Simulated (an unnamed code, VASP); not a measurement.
# Cross-check of SnO2 between VASP and the unnamed code

Aim: how closely do two programs agree when they are given the same cell, functional and k mesh? The cell is taken from a series of runs on this material, whose earlier steps may have relaxed, scaled, displaced or heated it; both programs get it as it stands.

Program: the unnamed code. Level of theory: plane waves, with VASP 6.6.1 beside it; PBE. Results are calculated unless marked as measured.

### Step 1. Set-up

The structure is orthorhombic, space group Pnnm (No. 58). The conventional cell has a = 4.788 Å, b = 4.867 Å, c = 3.241 Å, α = 90.00°, β = 90.00°, γ = 90.00°. Nearest to Sn lie 6 O at 2.09 to 2.10 Å. O has 3 Sn at 2.09 to 2.10 Å nearest. Farther neighbours and most contacts between anions are not listed.

### Step 2. The unnamed code: G0W0 gap, PBE

The unnamed code runs on its default PAW (the set named soft_2) files.

Quasiparticle shifts depend on high empty states and on the cores, so they are the hardest test of two PAW sets.

input.yaml reads:

```yaml
crystal:
  lattice:
    - [4.788004, 0.0, 0.0]
    - [0.0, 4.866582, 0.0]
    - [0.0, 0.0, 3.240898]
  atoms:
    - { symbol: Sn, position: [0.5, 0.5, 0.5] }
    - { symbol: Sn, position: [0.0, 0.0, 0.0] }
    - { symbol: O, position: [0.291855, 0.321042, 0.0] }
    - { symbol: O, position: [0.791855, 0.178958, 0.5] }
    - { symbol: O, position: [0.208145, 0.821042, 0.5] }
    - { symbol: O, position: [0.708145, 0.678958, 0.0] }
kpoints:
  mp_grid: { grid: [4, 4, 4] }
hamiltonian:
  xc: pbe
scf:
  occupations: { method: fixed }
gw:
  n_empty_bands: 485
  ecut_chi: 200.0
  qp_bands: [v2, c2]
  qp_kpoints: band_edges
  screening: { model: contour_deformation }
```

Numbers of over 12 decimals in the logs are rounded to 6 here.

What it wrote:

```text
GPUs: using 1 of 1 available (devices: 1).
Engine: dft, x86_64-unknown-linux-gnu
Pseudopotentials: kind: paw
Pseudopotential: Sn, paw, valence charge 14, recommended cutoff 420 eV (normal), Sn.paw
Pseudopotential: O, paw, valence charge 6, recommended cutoff 420 eV (normal), O.paw
Functional definition: PBE
  parameter kappa = 0.804
  parameter beta = 0.066725
  exchange = pbe_x(kappa = kappa, mu = beta*pi^2/3)
  correlation = pbe_c(beta = beta)
device memory: the entry about to start is reckoned to put 1.0 GiB on a device that reports 73.9 GiB free (of which the cap on the GPU budget leaves the run 24.0 GiB)
GPU FFT provider: cuFFT
GPU libraries: cuBLAS 13.8.2, cuFFT 12.4.0, cuSOLVER 12.3.4
Crystal: 6 atoms, lattice volume = 75.517 Å³
Basis set: ecut = 420 eV, 1479 PW (Γ)
Bands: 32, of which v1, the nominal top of the filled ones, is band 26 counted from 1 (25 counted from 0)
Symmetry: 8 space group operations
Space group: Pnnm (ITA 58), of the structure as read, at distance tolerance 4.2e-5 Å
k-points: 27 of 64
Non-local potential: Sn, projectors of the file, l = 0: 2, l = 1: 2, l = 2: 2, l = 3: 2
Non-local potential: O, projectors of the file, l = 0: 2, l = 1: 2, l = 2: 1
PAW form: soft (Blöchl's): semilocal exchange-correlation on the pseudo side does not see the compensation charge
PAW one-centre angular grid: Sn, 590 points (default); XC on 64 Gauss nodes
PAW one-centre angular grid: O, 110 points (default); XC on 64 Gauss nodes
Initial density: superposition of atomic densities (neutral atoms: chi_scale 0, normalization atom), corrected by the library's trained network
Initial wavefunctions: pseudopotential atomic-orbital guess
GPU buffer pool allocated for 31104 grid points (all kernels)
GPU transforms: local potential and band sums: pruned to the plane-wave sphere, on 36×36×24
Functional: x = pbe(κ = 0.804, μ = 0.219515), c = pbe(β = 0.066725)
SCF iter   1: F=—  HF=-14317.943911 eV  |F-HF|=—  |Δ(HF+E_count)|=         —  Δρ=1.30e-3  dr2=5.39e-4  ethr=1.77e-3  ⟨swp⟩=4.0  Hψ=3374  notcnv=0  defer=108
preconditioner: auto → Resta (q_TF=auto, 2.564 Å⁻¹)  ε∞=3.6  [insulator: Δε(μ)=0.810 eV  Ē_g=19.228 eV  n_scr=18 (ndim 8)  ℏωp=30.8 eV  f_vac=0.031  ε∞_Penn≈3.6]
SCF iter   2: F=—  HF=-14317.945531 eV  |F-HF|=—  |Δ(HF+E_count)|=   1.62e-3  Δρ=6.60e-4  dr2=1.29e-4  ethr=1.04e-6  ⟨swp⟩=2.1  Hψ=1836  notcnv=0  defer=108
SCF iter   3: F=—  HF=-14317.945770 eV  |F-HF|=—  |Δ(HF+E_count)|=   2.39e-4  Δρ=2.89e-4  dr2=3.50e-5  ethr=2.48e-7  ⟨swp⟩=2.7  Hψ=1453  notcnv=0  defer=108
SCF iter   4: F=—  HF=-14317.945825 eV  |F-HF|=—  |Δ(HF+E_count)|=   5.52e-5  Δρ=4.51e-5  dr2=1.65e-6  ethr=6.72e-8  ⟨swp⟩=2.0  Hψ=1153  notcnv=0  defer=68
iter 5 did not close the SCF: its close was put off for the readings that it lacked (scf_convergence_deferred on its scf_iter line)
SCF iter   5: F=-14317.945827 eV  HF=-14317.945827 eV  |F-HF|=7.85e-8  |Δ(HF+E_count)|=   1.37e-6  Δρ=1.11e-5  dr2=6.09e-8  ethr=3.18e-9  ⟨swp⟩=2.0  Hψ=1221  notcnv=0  defer=71
SCF iter   6: F=-14317.945827 eV  HF=-14317.945827 eV  |F-HF|=1.43e-9  |Δ(HF+E_count)|=   9.95e-8  Δρ=2.03e-6  dr2=2.66e-9  ethr=1.17e-10  ⟨swp⟩=7.1  Hψ=3890  notcnv=0
SCF 1 converged in 6 iterations: F = -14317.945827 eV  dr2 = 2.66e-9
  greatest PAW one-centre occupation: 0.996 electrons in one spin orbital (limit 2), on the Sn atom at site 0 (counted from 0), in its partial waves of l = 2
device memory: the entry about to start is reckoned to put 1.1 GiB (of the 1.2 GiB reckoned in all, the device holds 0.1 GiB already) on a device that reports 70.9 GiB free (of which the cap on the GPU budget leaves the run 23.9 GiB)
NSCF: frozen V_eff on 27 k-points, pencils in batches of 32, up to order 128
the band table was solved once the SCF had ended and its energy, with any forces and stress, was formed, with the checks that follow a solve (3379 applications of the Hamiltonian). They found nothing against the state; the energy, forces and stress were not computed again (output.eigenvalues in the input reference)
device memory: the entry about to start is reckoned to put 4.5 GiB on a device that reports 70.8 GiB free (of which the cap on the GPU budget leaves the run 24.0 GiB)
NSCF: frozen V_eff on 27 k-points
G₀W₀ screening: q 1/27
G₀W₀ screening: q 1/27 (q-point 14)
G₀W₀ screening: q 3/27 (q-point 5)
G₀W₀ screening: q 3/27 (q-point 11)
G₀W₀ screening: q 5/27 (q-point 13)
G₀W₀ screening: q 5/27 (q-point 15)
G₀W₀ screening: q 7/27 (q-point 17)
G₀W₀ screening: q 7/27 (q-point 23)
G₀W₀ screening: q 9/27 (q-point 2)
G₀W₀ screening: q 9/27 (q-point 4)
G₀W₀ screening: q 11/27 (q-point 6)
G₀W₀ screening: q 11/27 (q-point 8)
G₀W₀ screening: q 13/27 (q-point 10)
G₀W₀ screening: q 13/27 (q-point 12)
G₀W₀ screening: q 15/27 (q-point 16)
G₀W₀ screening: q 15/27 (q-point 18)
G₀W₀ screening: q 17/27 (q-point 20)
G₀W₀ screening: q 17/27 (q-point 22)
G₀W₀ screening: q 19/27 (q-point 24)
G₀W₀ screening: q 19/27 (q-point 26)
[...]
G₀W₀ screening: q 23/27 (q-point 19)
G₀W₀ screening: q 25/27 (q-point 21)
G₀W₀ screening: q 25/27
G₀W₀ screening: q 27/27
G₀W₀ self-energy: k 1/15
G₀W₀ self-energy: k 2/15
G₀W₀ self-energy: k 3/15
G₀W₀ self-energy: k 4/15
G₀W₀ self-energy: k 5/15
G₀W₀ self-energy: k 6/15
G₀W₀ self-energy: k 7/15
[...]
Fermi energy:    8.635400 eV
--- Per-component energies (eV) ---
  E_band       = -154.861540
  E_kinetic    = 1077.571167
  E_local      = -2955.325310  (includes V_loc(G=0)·N_el)
  E_nonlocal   = 133.764398
  E_hartree    = 1519.836263
  E_xc         = -1053.165618
  E_vxc        = -561.544223  (∫ρ·V_xc dr)
  E_paw        = -8928.173552  (= ΣΔE_a)
  E_vpaw       = -889.010565  (= ΣTr[D̂ρ^β])
  E_aug_tail   = 0.009901  (compensation charges beyond the density's cutoff)
  E_ewald      = -4112.463075
  E_smearing   = -0.000000  (= −TS)
  E_closure    = -0.000000  (closes the sum)
  Σ components = -14317.945827   (vs F -14317.945827, Δ=0.00e0)
--- Band table (eV; the first three rows and the last of 27) ---
  k-point 0: bands = [... 22 lower, 7.5120, 8.0203, 8.0267, 8.6354, 9.4405, 14.3882, 14.7342, 14.8904, ... 2 higher]
  k-point 1: bands = [... 22 lower, 6.2264, 7.9153, 7.9868, 8.2553, 11.9786, 15.0521, 16.7399, 16.8529, ... 2 higher]
  k-point 2: bands = [... 22 lower, 7.2096, 7.2096, 7.6004, 7.6004, 14.2857, 14.2857, 18.0738, 18.0738, ... 2 higher]
  k-point 26: bands = [... 22 lower, 7.8099, 7.8099, 7.9792, 7.9792, 13.0751, 13.0751, 17.3423, 17.3423, ... 2 higher]
--- G₀W₀: contour deformation, 8 samples at zero and on the imaginary axis and 2 off it, 64 q-points, 485 empty bands' worth ---
  eigenvalues of the whole cell's RPA ε∞ on this k-mesh (on a slab, of 1 + 4πα/V) = 5.1795, 5.4086, 5.4413; static W/v taken at q = 0 is 0.188479
  bands read: the sum over 511 bands ends inside a degenerate multiplet in 18 slots, whose members it reads at an even weight; the widest, k=2: bands 511 to 512 (counted from 1) at 1/2 each
  gw.qp_kpoints: band_edges: 15 of 27 stored k-points solved, in 1 pass; an edge of the gap read off the rows below is read off those points alone
    valence top: of the k-points left out ik 19 came nearest to being solved in a further pass, in band 26 (counted from 1, as in the quasiparticle table): it holds the edge there only if its correction is more favourable than any solved in that band by at least 0.522 eV; those differ by 0.175 eV
    conduction bottom: of the k-points left out ik 21 came nearest to being solved in a further pass, in band 27 (counted from 1, as in the quasiparticle table): it holds the edge there only if its correction is more favourable than any solved in that band by at least 3.313 eV; those differ by 0.581 eV
  `?` marks the rows in doubt; gw_qp.tsv's column doubts and the gw_qp event give each row's grounds
    ik  band        ε_KS         Σx   Σc(E_QP)       V_xc       Z   E_QP_lin       E_QP  E_QP is
     0    25      8.0267   -26.2371     4.7704   -20.6703  0.7218     7.1917     7.2302  root
     0    26      8.6354   -26.4294     4.7515   -20.8497  0.7278     7.7763     7.8072  root
     0    27      9.4405   -15.1814    -2.9863   -18.5237  0.7955     9.7987     9.7964  root
     0    28     14.3882   -12.4348    -4.9173   -18.0933  0.7678    15.1437    15.1293  root
     1    25      7.9868   -26.4386     4.9021   -20.6979  0.7202     7.1104     7.1480  root
     1    26      8.2553   -26.4254     5.2337   -20.2714  0.7177     7.3042     7.3350  root
     1    27     11.9786   -15.9156    -3.6558   -20.2625  0.7773    12.6843    12.6697  root
     1    28     15.0521   -14.1111    -5.1826   -20.2457  0.7505    16.0292    16.0041  root
     2    25      7.6004   -26.1498     5.3513   -19.8414  0.7093     6.6032     6.6434  root
     2    26      7.6004   -26.1498     5.3513   -19.8414  0.7093     6.6032     6.6434  root
     2    27     14.2857   -14.8326    -4.8375   -20.6067  0.7609    15.2537    15.2223  root ?
     2    28     14.2857   -14.8326    -4.8375   -20.6067  0.7609    15.2537    15.2223  root ?
     3    25      8.0496   -26.3317     4.8121   -20.7141  0.7215     7.2034     7.2441  root ?
     3    26      8.3346   -26.3628     5.0825   -20.3902  0.7205     7.4101     7.4446  root ?
     3    27     10.7839   -16.0028    -3.0585   -19.5477  0.7832    11.2754    11.2702  root
     3    28     13.9424   -13.3357    -4.6388   -18.7204  0.7689    14.7054    14.6882  root
     4    25      7.9303   -26.3551     4.9342   -20.5595  0.7190     7.0372     7.0690  root
     4    26      8.2222   -26.5432     5.0697   -20.5839  0.7202     7.3040     7.3326  root
     4    27     12.4440   -15.4516    -3.9374   -20.1176  0.7753    13.1911    13.1727  root
     4    28     14.7662   -14.5439    -5.0500   -20.5354  0.7508    15.7318    15.7077  root
     6    25      8.0873   -26.3710     4.9101   -20.6176  0.7205     7.2054     7.2439  root
     6    26      8.0873   -26.3710     4.9101   -20.6176  0.7205     7.2054     7.2439  root
     6    27     12.6606   -15.0584    -3.9851   -19.7413  0.7734    13.3734    13.3584  root
     6    28     12.6606   -15.0584    -3.9851   -19.7413  0.7734    13.3734    13.3584  root
     8    25      8.0366   -26.8143     4.4000   -21.6324  0.7311     7.2236     7.2547  root
     8    26      8.0366   -26.8143     4.4000   -21.6324  0.7311     7.2236     7.2547  root
     8    27     14.4909   -14.8703    -4.8852   -20.6880  0.7842    15.4862    15.4233  root
     8    28     14.4909   -14.8703    -4.8852   -20.6880  0.7842    15.4862    15.4233  root
[...]
16    27     13.4672   -14.6851    -4.4814   -19.9796  0.7694    14.3035    14.2802  root ?
    16    28     13.4672   -14.6851    -4.4814   -19.9796  0.7694    14.3035    14.2802  root ?
[...]
18    27     12.5033   -14.9157    -3.9720   -19.5673  0.7751    13.1969    13.1829  root
    18    28     12.5033   -14.9157    -3.9720   -19.5673  0.7751    13.1969    13.1829  root
    22    25      8.0864   -26.4927     5.1464   -20.4498  0.7179     7.1552     7.1899  root
    22    26      8.0864   -26.4927     5.1464   -20.4498  0.7179     7.1552     7.1899  root
    22    27     13.4482   -14.6920    -4.4735   -19.9763  0.7727    14.2859    14.2590  root ?
    22    28     13.4482   -14.6920    -4.4735   -19.9763  0.7727    14.2859    14.2590  root ?
    26    25      7.9792   -26.5194     5.3561   -20.2359  0.7148     7.0104     7.0519  root
    26    26      7.9792   -26.5194     5.3561   -20.2359  0.7148     7.0104     7.0519  root
    26    27     13.0751   -13.4591    -4.4057   -18.6009  0.7868    13.8307    13.8113  root
    26    28     13.0751   -13.4591    -4.4057   -18.6009  0.7868    13.8307    13.8113  root
[key lines of the parts left out:]
SCF converged after 6 iterations
Free energy (F): -14317.945827 eV
```

Wall time 40 s (1 × NVIDIA H100 80GB HBM3 (shared by up to 3 runs) with 3 threads of AMD EPYC 7R13 (Zen 3), shared host).

(Continued in part 2 of 2.)

[Lines on the potential files, build, host, timing and source positions are cut from VASP's logs without a mark.]

[Logs are printed without paths, hosts, clocks, repeated set-up lines and the standing remarks that a program may print on its own settings, such as how far it seeks lower states.]

[Hosts, paths, dates, database ids (printed as entryN), source tags and the programs' standing remarks are cut or masked in the printed files.]

[VASP runs that did not converge can be left out without a line of their own.]
